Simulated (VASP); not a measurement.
# Gallium with PBEsol: from relaxation to properties, part 3 of 5

What structure does Gallium take at this level, and what are its properties? The start is a cell from a database of measured crystal structures.

VASP 6.6.1; PBEsol; plane waves and PAW (Ga_d).

Still holding for the runs below: The k-mesh is coarse for a metal.

So far. Step 3 (Second relaxation): It ends with a largest force of 0.007 eV/Å and a pressure of 0.00 GPa. Step 4 (Density, ELF and potential (PBEsol)): In this run the pressure is -0.02 GPa, small enough to go on. The relaxed cell has a, b, c = 4.497, 7.512, 4.479 Å (conventional setting).

### 5. Band structure (PBEsol)

The mesh alone shows little of the dispersion and can miss band extrema, so KPOINTS_OPT adds a path through the symmetry points after the self-consistent cycle.

The input, INCAR:

```
SYSTEM = Ga
PREC = Accurate
ENCUT = 400
EDIFF = 1E-06
NELM = 100
ISMEAR = 1
SIGMA = 0.2
LREAL = .FALSE.
ALGO = Normal
GGA = PS
NBANDS = 40
LORBIT = 11
LWAVE = .FALSE.
LCHARG = .FALSE.
KPAR = 4
```

The input, POSCAR:

```
Ga
1.0
    2.2483898121     -3.7560758114      0.0000000000
    2.2483898121      3.7560758114      0.0000000000
    0.0000000000      0.0000000000      4.4791184990
Ga
4
Direct
    0.8435631203      0.1564368797      0.0867302800
    0.6564368797      0.3435631203      0.5867302800
    0.1564368797      0.8435631203      0.9132697200
    0.3435631203      0.6564368797      0.4132697200
```

The input, KPOINTS:

```
Automatic mesh
0
Gamma
5 5 5
0 0 0
```

The input, KPOINTS_OPT:

```
Line mode
16
Line-mode
Reciprocal
  0.00000000   0.00000000   0.00000000 GAMMA
  0.33958072   0.33958072   0.00000000 X

  0.33958072   0.33958072   0.00000000 X
  0.00000000   0.50000000   0.00000000 S

  0.00000000   0.50000000   0.00000000 S
  0.00000000   0.50000000   0.50000000 R

  0.00000000   0.50000000   0.50000000 R
  0.33958072   0.33958072   0.50000000 A

  0.33958072   0.33958072   0.50000000 A
  0.00000000   0.00000000   0.50000000 Z

  0.00000000   0.00000000   0.50000000 Z
  0.00000000   0.00000000   0.00000000 GAMMA

  0.00000000   0.00000000   0.00000000 GAMMA
 -0.50000000   0.50000000   0.00000000 Y

 -0.50000000   0.50000000   0.00000000 Y
 -0.33958072   0.66041928   0.00000000 X1

 -0.33958072   0.66041928   0.00000000 X1
 -0.33958072   0.66041928   0.50000000 A1

 -0.33958072   0.66041928   0.50000000 A1
 -0.50000000   0.50000000   0.50000000 T

 -0.50000000   0.50000000   0.50000000 T
 -0.50000000   0.50000000   0.00000000 Y

  0.00000000   0.00000000   0.50000000 Z
 -0.50000000   0.50000000   0.50000000 T
```

Potentials, in the order of the species: Ga_d (PBE family, release 64).

The run is started by

```
> mpirun -np 4 vasp_std
```

The log of the run:

```text
[... set-up lines as in an earlier step ...]
 entering main loop
       N       E                     dE             d eps       ncg     rms          rms(c)
DAV:   1     0.371522672243E+03    0.37152E+03   -0.20236E+04  2360   0.213E+03
DAV:   2     0.379037277983E+02   -0.33362E+03   -0.31723E+03  2168   0.492E+02
DAV:   3    -0.120598956994E+02   -0.49964E+02   -0.49416E+02  2520   0.135E+02
DAV:   4    -0.136136978123E+02   -0.15538E+01   -0.15523E+01  2448   0.278E+01
DAV:   5    -0.136457507776E+02   -0.32053E-01   -0.32051E-01  2824   0.404E+00    0.278E+00
DAV:   6    -0.134782723293E+02    0.16748E+00   -0.28845E-01  2944   0.684E+00    0.143E+00
DAV:   7    -0.134426983484E+02    0.35574E-01   -0.65413E-02  3320   0.248E+00    0.369E-01
DAV:   8    -0.134390136278E+02    0.36847E-02   -0.13247E-02  2416   0.109E+00    0.431E-02
DAV:   9    -0.134391146719E+02   -0.10104E-03   -0.10245E-03  2520   0.290E-01    0.252E-02
DAV:  10    -0.134391142718E+02    0.40013E-06   -0.18688E-04  2536   0.142E-01    0.463E-03
DAV:  11    -0.134391144418E+02   -0.17008E-06   -0.30771E-05  2576   0.601E-02    0.457E-03
DAV:  12    -0.134391138261E+02    0.61570E-06   -0.58591E-06  2440   0.245E-02
   1 F= -.13439114E+02 E0= -.13437673E+02  d E =-.432104E-02
 Start KPOINTS_OPT (optional k-point list driver)
k-point batch [1-27\192]
       N       E                     dE             ncg
DAV:   1     0.695593217968E+02   -0.25471E+05     2464
DAV:   2    -0.881734516796E+04   -0.88869E+04     2192
DAV:   3    -0.101430974171E+05   -0.13258E+04     2488
DAV:   4    -0.101854647355E+05   -0.42367E+02     2472
DAV:   5    -0.101863333663E+05   -0.86863E+00     2704
DAV:   6    -0.101863671457E+05   -0.33779E-01     2904
DAV:   7    -0.101863677321E+05   -0.58644E-03     2784
DAV:   8    -0.101863677393E+05   -0.71628E-05     2056
DAV:   9    -0.101863677398E+05   -0.50678E-06     1560
[...]
k-point batch [190-192\192]
       N       E                     dE             ncg
DAV:   1     0.288412866144E+05   -0.46042E+04      264
DAV:   2     0.278564306137E+05   -0.98486E+03      248
DAV:   3     0.277146639410E+05   -0.14177E+03      256
DAV:   4     0.277100238285E+05   -0.46401E+01      320
DAV:   5     0.277099470872E+05   -0.76741E-01      256
DAV:   6     0.277099432827E+05   -0.38045E-02      360
DAV:   7     0.277099431669E+05   -0.11579E-03      280
DAV:   8     0.277099431657E+05   -0.12370E-05      328
DAV:   9     0.277099431656E+05   -0.25640E-07      168
```

Run time: 31 s. Hardware: 4 MPI ranks of Intel Xeon 6975P-C (Granite Rapids), shared host; peak memory 0.83 GiB.

Parts of OUTCAR (step 5):

```text
   k-points           NKPTS =     27   k-points in BZ     NKDIM =     27   number of bands    NBANDS=     40

   NELECT =      52.0000    total number of electrons

 E-fermi :   5.1426

 k-point     1 :       0.0000    0.0000    0.0000
  band No.  band energies     occupation
    ...
     22       0.9370      2.00000
     23       1.3683      2.00000
     24       3.3332      2.00000
     25       3.4041      2.00000
     26       4.5450      2.00020
     27       6.0151     -0.00000
     28       6.1981     -0.00000
     29       6.3566     -0.00000
     30      10.3762      0.00000
     31      10.6969      0.00000
    ...

  Total        0.0037266      0.0104096     -0.0216931      0.0000000      0.0000000      0.0000000
  in kB        0.0789216      0.2204523     -0.4594132      0.0000000      0.0000000      0.0000000
  external PRESSURE =      -0.0533464 kB  Pullay stress =       0.0000000 kB

 POSITION                                       TOTAL-FORCE (eV/Angst)
 -----------------------------------------------------------------------------------
      2.24839     -2.58090      0.38848         0.000000      0.004805     -0.005197
      2.24839     -1.17518      2.62803         0.000000     -0.004805     -0.005197
      2.24839      2.58090      4.09064         0.000000     -0.004805      0.005197
      2.24839      1.17518      1.85108         0.000000      0.004805      0.005197
 -----------------------------------------------------------------------------------
    total drift:                               -0.000000      0.000000     -0.000000

  FREE ENERGIE OF THE ION-ELECTRON SYSTEM (eV)
  ---------------------------------------------------
  free  energy   TOTEN  =       -13.4391138261 eV

  energy  without entropy=      -13.4347927846  energy(sigma->0) =      -13.43767348

[... 9 parts as in an earlier step ...]

[... 7 further parts left out ...]
```

Spin-orbit coupling is off here; it would split degenerate levels.

Numbers from this step:

```
bands    : 40
pressure : -0.005335 GPa
```

The electronic bands at the labelled points (eV, zero at the Fermi level; # counts the bands kept):

```tsv
point	#3	#4	#5	#6	#7	#8	#9	#10
Γ	-3.77	-1.81	-1.74	-0.60	0.87	1.06	1.21	5.23
0.47 of the way	-4.62	-2.99	-1.69	-0.11	1.20	2.46	2.95	3.53
X	-6.60	-1.11	-1.06	-0.14	0.01	1.08	2.06	2.75
0.53 of the way	-5.25	-1.57	-1.29	-1.26	0.72	1.11	2.74	3.39
S	-3.38	-3.38	-1.42	-1.42	0.80	0.80	4.33	4.33
0.53 of the way	-4.76	-4.76	-1.95	-1.95	1.92	1.92	4.08	4.08
R	-6.37	-6.37	-1.50	-1.50	0.64	0.64	7.31	7.31
0.53 of the way	-6.29	-6.29	-2.90	-2.90	2.69	2.69	5.84	5.84
A	-6.09	-6.09	-3.71	-3.71	4.02	4.02	5.36	5.36
0.47 of the way	-4.52	-4.52	-1.95	-1.95	2.83	2.83	3.88	3.88
Z	-0.07	-0.07	-0.05	-0.05	0.16	0.16	2.24	2.24
0.47 of the way	-1.27	-1.25	-0.84	-0.26	0.91	1.02	1.72	3.73
Γ	-3.77	-1.81	-1.74	-0.60	0.87	1.06	1.21	5.23
0.47 of the way	-4.13	-2.75	-2.40	-2.03	1.87	2.71	3.65	4.16
Y	-4.17	-3.44	-1.65	-1.53	1.12	1.27	3.42	3.89
0.47 of the way	-5.82	-1.74	-1.50	-1.41	1.42	1.44	1.84	2.55
X1	-6.60	-1.11	-1.06	-0.14	0.01	1.08	2.06	2.75
0.53 of the way	-6.32	-4.28	-3.03	-2.09	2.85	3.25	4.01	4.32
A1	-6.09	-6.09	-3.71	-3.71	4.02	4.02	5.36	5.36
0.47 of the way	-5.43	-5.43	-3.24	-3.24	1.47	1.47	6.69	6.69
T	-5.38	-5.38	-1.37	-1.37	-1.04	-1.04	6.96	6.96
0.47 of the way	-4.96	-4.37	-2.84	-1.27	0.61	0.85	3.20	4.86
Y	-4.17	-3.44	-1.65	-1.53	1.12	1.27	3.42	3.89
jump to Z	-0.07	-0.07	-0.05	-0.05	0.16	0.16	2.24	2.24
0.53 of the way	-3.37	-3.37	-0.90	-0.90	-0.43	-0.43	4.37	4.37
T	-5.38	-5.38	-1.37	-1.37	-1.04	-1.04	6.96	6.96
```

There is no gap at this level.

### 6. Density of states (PBEsol)

Here the states are counted by energy and projected on the atoms. The mesh is finer than in the run before.

Edit INCAR of step 5 so:

```diff
@@ -5,3 +5,3 @@
 NELM = 100
-ISMEAR = 1
+ISMEAR = -5
 SIGMA = 0.2
@@ -15 +15,2 @@
 KPAR = 4
+NEDOS = 2001
```

POSCAR is that of step 5.

The input, KPOINTS:

```
Automatic mesh
0
Gamma
7 7 7
0 0 0
```

The run is started by

```
> mpirun -np 4 vasp_std
```

The log of the run:

```text
[... set-up lines as in an earlier step ...]
 entering main loop
       N       E                     dE             d eps       ncg     rms          rms(c)
DAV:   1     0.364210488358E+03    0.36421E+03   -0.20397E+04  5736   0.214E+03
DAV:   2     0.372319470908E+02   -0.32698E+03   -0.31124E+03  5160   0.481E+02
DAV:   3    -0.120004811097E+02   -0.49232E+02   -0.48720E+02  5840   0.134E+02
DAV:   4    -0.135632899922E+02   -0.15628E+01   -0.15608E+01  5936   0.278E+01
DAV:   5    -0.135943993874E+02   -0.31109E-01   -0.31149E-01  6344   0.402E+00    0.280E+00
DAV:   6    -0.134260981096E+02    0.16830E+00   -0.28780E-01  6984   0.683E+00    0.144E+00
DAV:   7    -0.133902482423E+02    0.35850E-01   -0.66230E-02  7960   0.248E+00    0.369E-01
DAV:   8    -0.133867668229E+02    0.34814E-02   -0.13785E-02  5808   0.111E+00    0.452E-02
DAV:   9    -0.133868481536E+02   -0.81331E-04   -0.10626E-03  5920   0.299E-01    0.262E-02
DAV:  10    -0.133868259753E+02    0.22178E-04   -0.20039E-04  6056   0.145E-01    0.493E-03
DAV:  11    -0.133868325646E+02   -0.65894E-05   -0.33673E-05  6136   0.622E-02    0.526E-03
DAV:  12    -0.133868305461E+02    0.20185E-05   -0.86177E-06  6040   0.319E-02    0.355E-04
DAV:  13    -0.133868301828E+02    0.36329E-06   -0.76582E-07  3936   0.585E-03
   1 F= -.13386830E+02 E0= -.13386830E+02  d E =0.000000E+00
 -----------------------------------------------------------------------------
|                                                                             |
|           W    W    AA    RRRRR   N    N  II  N    N   GGGG   !!!           |
|           W    W   A  A   R    R  NN   N  II  NN   N  G    G  !!!           |
|           W    W  A    A  R    R  N N  N  II  N N  N  G       !!!           |
|           W WW W  AAAAAA  RRRRR   N  N N  II  N  N N  G  GGG   !            |
|           WW  WW  A    A  R   R   N   NN  II  N   NN  G    G                |
|           W    W  A    A  R    R  N    N  II  N    N   GGGG   !!!           |
|                                                                             |
|     Tetrahedron method does not include variations of the Fermi             |
|     occupations, so forces and stress will be inaccurate. We suggest        |
|     using a different smearing scheme ISMEAR = 1 or 2 for metals in         |
|     relaxations.                                                            |
|                                                                             |
 -----------------------------------------------------------------------------
```

Run time: 14 s. Hardware: 4 MPI ranks; peak memory 0.86 GiB.

Parts of OUTCAR (step 6):

```text
   k-points           NKPTS =     64   k-points in BZ     NKDIM =     64   number of bands    NBANDS=     40

   NELECT =      52.0000    total number of electrons

 E-fermi :   5.1045

 k-point     1 :       0.0000    0.0000    0.0000
  band No.  band energies     occupation
    ...
     22       0.9500      2.00000
     23       1.3656      2.00000
     24       3.3329      2.00000
     25       3.4002      2.00000
     26       4.5535      2.00000
     27       6.0184      0.00000
     28       6.2040      0.00000
     29       6.3644      0.00000
     30      10.3694      0.00000
     31      10.6984      0.00000
    ...

  Total       -0.8240908      0.4574705      0.4855454      0.0000000      0.0000000      0.0000000
  in kB      -17.4524805      9.6882457     10.2828136      0.0000000      0.0000000      0.0000000
  external PRESSURE =       0.8395263 kB  Pullay stress =       0.0000000 kB

 POSITION                                       TOTAL-FORCE (eV/Angst)
 -----------------------------------------------------------------------------------
      2.24839     -2.58090      0.38848         0.000000     -0.065510     -0.018407
      2.24839     -1.17518      2.62803         0.000000      0.065510     -0.018407
      2.24839      2.58090      4.09064         0.000000      0.065510      0.018407
      2.24839      1.17518      1.85108         0.000000     -0.065510      0.018407
 -----------------------------------------------------------------------------------
    total drift:                               -0.000000      0.000000     -0.000000

  FREE ENERGIE OF THE ION-ELECTRON SYSTEM (eV)
  ---------------------------------------------------
  free  energy   TOTEN  =       -13.3868301828 eV

  energy  without entropy=      -13.3868301828  energy(sigma->0) =      -13.38683018

[... 7 parts as in an earlier step ...]

[... 9 further parts left out ...]
```

With tetrahedra the forces and stress of a metal are not exact derivatives of the energy.

Numbers from this step:

```
SCF cycles             : 13
irreducible k-points   : 64
free energy (TOTEN)    : -13.39 eV
Fermi energy           : 5.104 eV
pressure               : 0.08395 GPa
DOS at the Fermi level : 0.3862 states/eV/cell
```

The density of states has structure finer than the step of the table below, so its rows give means over 0.5 eV, whole bins alone (the curve runs from -12.0 to 4.69 eV). Peaks (eV: height): total -1.50: 2.43, 1.25: 2.37, 3.07: 2.17, 3.99: 2.09; Ga p -1.50: 1.04, 1.25: 0.726, 3.07: 0.769, 3.99: 0.779; Ga s -7.19: 0.678, -6.77: 0.621, -5.29: 0.589, 1.25: 0.516; Ga d -1.50: 0.085, 1.25: 0.176, 3.07: 0.190, 3.99: 0.21.

States under -12.0 eV and over 4.7 eV are left out. Table of density of states by energy, zero at the Fermi level; means over each step; values in states/eV/cell:

```tsv
energy (eV)	total	Ga p	Ga s	Ga d
-11.5	8.6e-5	0	4.6e-5	0
-11.0	0.173	0.00243	0.0935	4.0e-4
-10.5	0.425	0.0116	0.225	0.00249
-10.0	0.587	0.0248	0.304	0.00551
-9.5	0.826	0.0466	0.420	0.0110
-9.0	0.850	0.0593	0.425	0.0139
-8.5	0.777	0.0636	0.382	0.0146
-8.0	0.829	0.0787	0.401	0.0177
-7.5	1.01	0.103	0.486	0.0243
-7.0	1.19	0.132	0.567	0.0301
-6.5	0.724	0.0891	0.338	0.0182
-6.0	0.974	0.143	0.431	0.0250
-5.5	1.27	0.212	0.538	0.0338
-5.0	1.26	0.226	0.525	0.0363
-4.5	1.12	0.216	0.451	0.0346
-4.0	0.901	0.196	0.339	0.0295
-3.5	1.09	0.285	0.336	0.0351
-3.0	1.39	0.424	0.338	0.0434
-2.5	1.32	0.468	0.227	0.0414
-2.0	1.62	0.641	0.194	0.0529
-1.5	2.23	0.947	0.205	0.0780
-1.0	1.65	0.734	0.130	0.0637
-0.5	1.35	0.598	0.126	0.0621
0.0	0.574	0.259	0.0453	0.0302
0.5	0.773	0.290	0.117	0.0518
1.0	1.80	0.595	0.369	0.128
1.5	2.13	0.655	0.438	0.163
2.0	1.60	0.527	0.286	0.129
2.5	1.54	0.523	0.255	0.128
3.0	1.96	0.690	0.307	0.169
3.5	1.71	0.621	0.249	0.156
4.0	1.91	0.718	0.221	0.190
```

Force by atom:

```tsv
atom	x (eV/Å)	y (eV/Å)	z (eV/Å)	size
Ga1	0.0000	-0.0655	-0.0184	0.0680
Ga2	0.0000	0.0655	-0.0184	0.0680
Ga3	0.0000	0.0655	0.0184	0.0680
Ga4	0.0000	-0.0655	0.0184	0.0680
```

The finer mesh and the other smearing move the Fermi level by -0.04 eV from the 5×5×5 run, a small shift, which tests the Fermi level alone. Of the states within 0.3 eV of the Fermi level, the largest shares in the PAW spheres are Ga p 45 %, Ga s 8 % and Ga d 5 %. The rest lies in smaller channels or between the spheres.

(Continued in part 4 of 5.)

[Lines on the potential files, build, host, timing and source positions are cut from VASP's logs without a mark.]

[Logs are printed without paths, hosts, clocks, repeated set-up lines and the standing remarks that a program may print on its own settings, such as how far it seeks lower states.]

[Hosts, paths, dates, database ids (printed as entryN), source tags and the programs' standing remarks are cut or masked in the printed files.]

[A measured line is paired with the nearest computed mode of its activity, which favours agreement.]

[In band tables of VASP the shares of atoms and orbitals are scaled to a sum of 1 inside the atoms' spheres.]
